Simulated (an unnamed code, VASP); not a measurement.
# ZnSe (Stilleite): VASP beside the unnamed code, part 2 of 3

Aim: how closely do two programs agree when they are given the same cell, functional and k mesh? The cell is taken from a series of runs on this material, whose earlier steps may have relaxed, scaled, displaced or heated it; both programs get it as it stands.

VASP 6.6.1 and the unnamed code.

So far: The structure; the unnamed code: zone-centre phonons, PBE.

## 3. VASP: zone-centre phonons, PBE

Level of this step: PBE; plane waves and PAW (Zn, Se) (VASP).

The same cell, functional and mesh now go to VASP, with its own data sets.

Lines of VASP's logs that name or quote its potential files are left out.

INCAR

```
SYSTEM = ZnSe
PREC = Accurate
ENCUT = 500
EDIFF = 1E-08
NELM = 120
ISMEAR = 0
SIGMA = 0.01
LREAL = .FALSE.
ALGO = Normal
GGA = PE
NBANDS = 15
LORBIT = 11
LWAVE = .FALSE.
LCHARG = .FALSE.
ISIF = 2
IBRION = 8
LEPSILON = .TRUE.
LASPH = .TRUE.
GGA_COMPAT = .FALSE.
EFERMI = MIDGAP
KPAR = 2
```

POSCAR

```
ZnSe
1.0
    0.0000000000      2.8769248315      2.8376513487
    2.8769248315      0.0000000000      2.8376513487
    2.8769248315      2.8769248315      0.0000000000
Zn Se
1 1
Direct
    0.0000000000      0.0000000000      0.0000000000
    0.7500000000      0.7500000000      0.7500000000
```

KPOINTS

```
Automatic mesh
0
Gamma
12 12 12
0 0 0
```

PAW data sets: Zn and Se (PBE family, release 64).

Launch:

```sh
$ mpirun -np 2 vasp_std
```

Output:

```text
[banner, memory and clock lines left out]
running    2 mpi-ranks, on    1 nodes
 distrk:  each k-point on    1 cores,    2 groups
 distr:  one band on    1 cores,    1 groups

 POSCAR found type information on POSCAR ZnSe
 POSCAR found :  2 types and       2 ions
 LDA part: xc-table for (Slater+PW92), standard interpolation
 POSCAR, INCAR and KPOINTS ok, starting setup
 FFT: planning ... GRIDC
 FFT: planning ... GRID_SOFT
 FFT: planning ... GRID
 WAVECAR not read
 entering main loop
       N       E                     dE             d eps       ncg     rms          rms(c)
DAV:   1     0.862715592757E+02    0.86272E+02   -0.86529E+03  4890   0.132E+03
DAV:   2    -0.731846707174E+00   -0.87003E+02   -0.82214E+02  5457   0.254E+02
DAV:   3    -0.627505082284E+01   -0.55432E+01   -0.55199E+01  5961   0.639E+01
DAV:   4    -0.632137396602E+01   -0.46323E-01   -0.46317E-01  5842   0.628E+00
DAV:   5    -0.632160019885E+01   -0.22623E-03   -0.22623E-03  6255   0.400E-01    0.449E+00
DAV:   6    -0.604987993932E+01    0.27172E+00   -0.56997E-01  7256   0.248E+01    0.345E+00
DAV:   7    -0.603194873453E+01    0.17931E-01   -0.15786E-01  5520   0.367E+00    0.147E+00
DAV:   8    -0.603185622215E+01    0.92512E-04   -0.44155E-03  6198   0.636E-01    0.439E-01
DAV:   9    -0.603212629381E+01   -0.27007E-03   -0.10839E-03  5667   0.256E-01    0.686E-02
DAV:  10    -0.603222462515E+01   -0.98331E-04   -0.14837E-04  6025   0.960E-02    0.178E-02
DAV:  11    -0.603223017046E+01   -0.55453E-05   -0.28809E-05  5611   0.390E-02    0.533E-03
DAV:  12    -0.603223136412E+01   -0.11937E-05   -0.28959E-06  6122   0.103E-02    0.334E-03
DAV:  13    -0.603223144078E+01   -0.76654E-07   -0.57499E-07  5667   0.614E-03    0.690E-04
DAV:  14    -0.603223148414E+01   -0.43363E-07   -0.49573E-08  6227   0.270E-03    0.495E-04
DAV:  15    -0.603223148471E+01   -0.57435E-09   -0.60925E-09  4335   0.139E-03
   1 F= -.60322315E+01 E0= -.60322315E+01  d E =0.000000E+00
 Linear response reoptimize wavefunctions to high precision
DAV:   1    -0.603223149594E+01   -0.11227E-07   -0.82333E-10  4503   0.427E-04
DAV:   2    -0.603223149596E+01   -0.21373E-10   -0.16281E-10  2977   0.115E-04
 Linear response G [H, r] |phi>, progress :
  Direction:   1
       N       E                     dE             d eps       ncg     rms
RMM:   1    -0.504226890944E+02   -0.50423E+02    0.18106E+02  8071   0.674E+01
RMM:   2    -0.530555787290E+02   -0.26329E+01   -0.90954E+00  8384   0.217E+01
RMM:   3    -0.531846164830E+02   -0.12904E+00   -0.30310E-01  8738   0.430E+00
RMM:   4    -0.531925425149E+02   -0.79260E-02   -0.15058E-02  9276   0.834E-01
RMM:   5    -0.531929758452E+02   -0.43333E-03    0.33166E-04  9314   0.207E-01
RMM:   6    -0.531931369592E+02   -0.16111E-03    0.39270E-04  9530   0.550E-02
RMM:   7    -0.531931694680E+02   -0.32509E-04    0.72891E-04  9429   0.169E-02
RMM:   8    -0.531931866941E+02   -0.17226E-04    0.83944E-04  8100   0.568E-03
RMM:   9    -0.531931897690E+02   -0.30749E-05    0.91497E-04  7250   0.217E-03
RMM:  10    -0.531931951975E+02   -0.54285E-05    0.83182E-04  6661   0.105E-03
RMM:  11    -0.531931877337E+02    0.74639E-05    0.88227E-04  5926   0.671E-04
RMM:  12    -0.531931948926E+02   -0.71589E-05    0.69036E-04  5369   0.550E-04
RMM:  13    -0.531931914436E+02    0.34490E-05    0.85762E-04  4802   0.508E-04
RMM:  14    -0.531931981314E+02   -0.66878E-05    0.71322E-04  4290   0.490E-04
RMM:  15    -0.531931897712E+02    0.83602E-05    0.84596E-04  3924   0.494E-04
RMM:  16    -0.531931902699E+02   -0.49870E-06    0.81600E-04  3659   0.487E-04
 Linear response G [H, r] |phi>, progress :
  Direction:   2
       N       E                     dE             d eps       ncg     rms
RMM:   1    -0.475918308281E+02   -0.47592E+02    0.19609E+02  7964   0.679E+01
RMM:   2    -0.507093932480E+02   -0.31176E+01   -0.78229E+00  8328   0.206E+01
RMM:   3    -0.508348626307E+02   -0.12547E+00   -0.19971E-01  8663   0.382E+00
RMM:   4    -0.508447143673E+02   -0.98517E-02   -0.11730E-02  9325   0.750E-01
RMM:   5    -0.508451215474E+02   -0.40718E-03    0.12227E-03  9278   0.182E-01
RMM:   6    -0.508452178457E+02   -0.96298E-04    0.14377E-03  9513   0.481E-02
RMM:   7    -0.508453084133E+02   -0.90568E-04    0.66013E-04  9348   0.150E-02
RMM:   8    -0.508453081492E+02    0.26411E-06    0.64231E-04  7978   0.494E-03
RMM:   9    -0.508453493425E+02   -0.41193E-04    0.19648E-04  7130   0.196E-03
RMM:  10    -0.508453292016E+02    0.20141E-04    0.43906E-04  6579   0.941E-04
RMM:  11    -0.508453363564E+02   -0.71548E-05    0.37945E-04  5824   0.612E-04
RMM:  12    -0.508453536728E+02   -0.17316E-04    0.20078E-04  5347   0.513E-04
RMM:  13    -0.508453084469E+02    0.45226E-04    0.67572E-04  4835   0.474E-04
RMM:  14    -0.508453552513E+02   -0.46804E-04    0.18593E-04  4352   0.468E-04
RMM:  15    -0.508452983474E+02    0.56904E-04    0.77638E-04  3993   0.462E-04
[...]
RMM:   8    -0.882065212066E+00   -0.41494E-08   -0.20567E-07  5523   0.275E-04
RMM:   9    -0.882065197524E+00    0.14542E-07   -0.27786E-08  5038   0.127E-04
RMM:  10    -0.882065198270E+00   -0.74615E-09   -0.31164E-08  4181   0.681E-05
 change of polarisation eV/A/(eV/A) component  3 :     0.632    -0.432     1.764
 dielectric tensor                  component  3 :     2.434    -1.663     7.796
[...]
RMM:   1    -0.804905358715E+00   -0.80491E+00   -0.33571E+00 12240   0.352E+00
RMM:   2    -0.881573446773E+00   -0.76668E-01   -0.14503E-02 14702   0.685E-01    0.141E+00
RMM:   3    -0.853168478040E+00    0.28405E-01   -0.24779E-02 14230   0.841E-01    0.787E-01
RMM:   4    -0.887123421029E+00   -0.33955E-01   -0.31182E-02 14699   0.936E-01    0.166E-01
RMM:   5    -0.905455209796E+00   -0.18332E-01   -0.13986E-03 14305   0.227E-01    0.333E-02
RMM:   6    -0.906544723426E+00   -0.10895E-02   -0.65026E-05 14217   0.465E-02    0.195E-02
RMM:   7    -0.907704449835E+00   -0.11597E-02   -0.18380E-05 14298   0.252E-02    0.167E-03
RMM:   8    -0.907778931843E+00   -0.74482E-04   -0.69088E-07 15046   0.357E-03    0.105E-03
RMM:   9    -0.907769837793E+00    0.90940E-05   -0.29467E-07 15037   0.164E-03    0.187E-04
RMM:  10    -0.907778875308E+00   -0.90375E-05   -0.12362E-08 14202   0.364E-04    0.766E-05
RMM:  11    -0.907773430884E+00    0.54444E-05   -0.20256E-08 12835   0.163E-04    0.155E-05
RMM:  12    -0.907772667212E+00    0.76367E-06    0.81086E-08  9026   0.539E-05    0.295E-06
 change of polarisation eV/A/(eV/A) component  3 :     0.547     0.050     1.667
 dielectric tensor                  component  3 :     2.107     0.191     7.422
 Linear response DOF=           4
 Linear response progress:
  Degree of freedom:   1/  4
       N       E                     dE             d eps       ncg     rms          rms(c)
RMM:   1    -0.211722477594E+00   -0.21172E+00   -0.17006E-02 20028   0.194E+00
RMM:   2    -0.210239085365E+00    0.14834E-02   -0.21935E-03 22730   0.337E-01    0.799E-02
RMM:   3    -0.209927915384E+00    0.31117E-03   -0.29219E-05 25763   0.427E-02    0.485E-02
RMM:   4    -0.209498946076E+00    0.42897E-03   -0.19348E-05 26225   0.308E-02    0.259E-03
RMM:   5    -0.209508044695E+00   -0.90986E-05   -0.51129E-07 27609   0.457E-03    0.745E-04
RMM:   6    -0.209503633939E+00    0.44108E-05   -0.67558E-08 27817   0.139E-03    0.417E-04
RMM:   7    -0.209502796058E+00    0.83788E-06   -0.17633E-08 26460   0.651E-04    0.435E-05
RMM:   8    -0.209502804489E+00   -0.84314E-08    0.56896E-10 28519   0.115E-04    0.244E-05
 first order change of Fermi-energy  -0.12598E-04
 force on displaced ion       1 direction 1 :  -5.147   0.000   0.000
 Born effective charge ion    1 direction 1 :   2.119   0.000   0.000
 Linear response progress:
  Degree of freedom:   2/  4
       N       E                     dE             d eps       ncg     rms          rms(c)
RMM:   1    -0.211595629413E+00   -0.21160E+00   -0.16282E-02 11794   0.194E+00
RMM:   2    -0.210181295279E+00    0.14143E-02   -0.21185E-03 13346   0.330E-01    0.791E-02
RMM:   3    -0.209867645379E+00    0.31365E-03   -0.28222E-05 15025   0.420E-02    0.481E-02
RMM:   4    -0.209435850235E+00    0.43180E-03   -0.20054E-05 15245   0.311E-02    0.262E-03
RMM:   5    -0.209445067556E+00   -0.92173E-05   -0.56126E-07 16136   0.472E-03    0.729E-04
RMM:   6    -0.209439905200E+00    0.51624E-05   -0.61812E-08 16245   0.137E-03    0.433E-04
RMM:   7    -0.209439255022E+00    0.65018E-06   -0.17082E-08 15445   0.676E-04    0.429E-05
RMM:   8    -0.209439274865E+00   -0.19843E-07   -0.11180E-09 16646   0.118E-04    0.247E-05
RMM:   9    -0.209439373105E+00   -0.98240E-07   -0.57666E-10 15934   0.701E-05    0.508E-06
RMM:  10    -0.209439378845E+00   -0.57391E-08   -0.75434E-10 15647   0.206E-05    0.316E-06
 first order change of Fermi-energy  -0.77207E-04
 force on displaced ion       1 direction 3 :  -0.000  -0.000  -5.190
 Born effective charge ion    1 direction 3 :   0.000   0.000   2.074
 Linear response progress:
  Degree of freedom:   3/  4
       N       E                     dE             d eps       ncg     rms          rms(c)
RMM:   1    -0.825508367790E-01   -0.82551E-01    0.10666E-01 34661   0.166E+00
RMM:   2    -0.820640488783E-01    0.48679E-03   -0.29062E-03 22331   0.452E-01    0.110E-01
RMM:   3    -0.823051491728E-01   -0.24110E-03   -0.13196E-04 25055   0.902E-02    0.614E-02
RMM:   4    -0.827287539175E-01   -0.42360E-03   -0.41140E-05 25241   0.453E-02    0.764E-03
RMM:   5    -0.827484454237E-01   -0.19692E-04   -0.13833E-06 25391   0.855E-03    0.419E-03
RMM:   6    -0.827393950147E-01    0.90504E-05   -0.91909E-08 25196   0.240E-03    0.151E-03
RMM:   7    -0.827378561545E-01    0.15389E-05   -0.53658E-08 24752   0.102E-03    0.219E-04
RMM:   8    -0.827401043397E-01   -0.22482E-05    0.14030E-08 25709   0.244E-04    0.548E-05
RMM:   9    -0.827399913318E-01    0.11301E-06    0.15208E-08 24630   0.131E-04    0.894E-06
RMM:  10    -0.827399368664E-01    0.54465E-07    0.20045E-08 26026   0.235E-05    0.658E-06
RMM:  11    -0.827399627322E-01   -0.25866E-07    0.17454E-08 24330   0.141E-05    0.206E-06
RMM:  12    -0.827399686920E-01   -0.59598E-08    0.17581E-08 18232   0.654E-06    0.208E-07
 first order change of Fermi-energy   0.11043E-03
 force on displaced ion       2 direction 1 :  -5.127  -0.000  -0.000
 Born effective charge ion    2 direction 1 :  -2.123   0.000   0.000
 Linear response progress:
  Degree of freedom:   4/  4
       N       E                     dE             d eps       ncg     rms          rms(c)
RMM:   1    -0.824993142591E-01   -0.82499E-01    0.10522E-01 20077   0.165E+00
RMM:   2    -0.820066316339E-01    0.49268E-03   -0.29659E-03 13253   0.449E-01    0.109E-01
RMM:   3    -0.822369268293E-01   -0.23030E-03   -0.13096E-04 14647   0.891E-02    0.608E-02
RMM:   4    -0.826531026702E-01   -0.41618E-03   -0.39126E-05 14729   0.443E-02    0.754E-03
RMM:   5    -0.826741535981E-01   -0.21051E-04   -0.12593E-06 14831   0.811E-03    0.416E-03
RMM:   6    -0.826651341334E-01    0.90195E-05   -0.13009E-07 14663   0.235E-03    0.135E-03
RMM:   7    -0.826638550857E-01    0.12790E-05   -0.44093E-08 14485   0.935E-04    0.203E-04
RMM:   8    -0.826659827307E-01   -0.21276E-05   -0.55126E-09 14842   0.225E-04    0.543E-05
RMM:   9    -0.826658657369E-01    0.11699E-06   -0.18232E-09 14381   0.127E-04    0.821E-06
RMM:  10    -0.826658188636E-01    0.46873E-07   -0.12013E-09 15079   0.222E-05    0.645E-06
RMM:  11    -0.826658443080E-01   -0.25444E-07   -0.12379E-09 14014   0.143E-05    0.190E-06
RMM:  12    -0.826658501675E-01   -0.58595E-08   -0.11181E-09 10657   0.721E-06    0.207E-07
 first order change of Fermi-energy   0.75721E-03
 force on displaced ion       2 direction 3 :  -0.000  -0.000  -5.092
 Born effective charge ion    2 direction 3 :   0.000   0.000  -2.079
 Born effective charges drift removed
 Linear response finished
```

Hardware: 2 MPI ranks of Intel Xeon 6975P-C (Granite Rapids), shared host.

(Continued in part 3 of 3.)

[Lines on the potential files, build, host, timing and source positions are cut from VASP's logs without a mark.]

[Logs are printed without paths, hosts, clocks, repeated set-up lines and the standing remarks that a program may print on its own settings, such as how far it seeks lower states.]

[Hosts, paths, dates, database ids (printed as entryN), source tags and the programs' standing remarks are cut or masked in the printed files.]

[VASP runs that did not converge can be left out without a line of their own.]
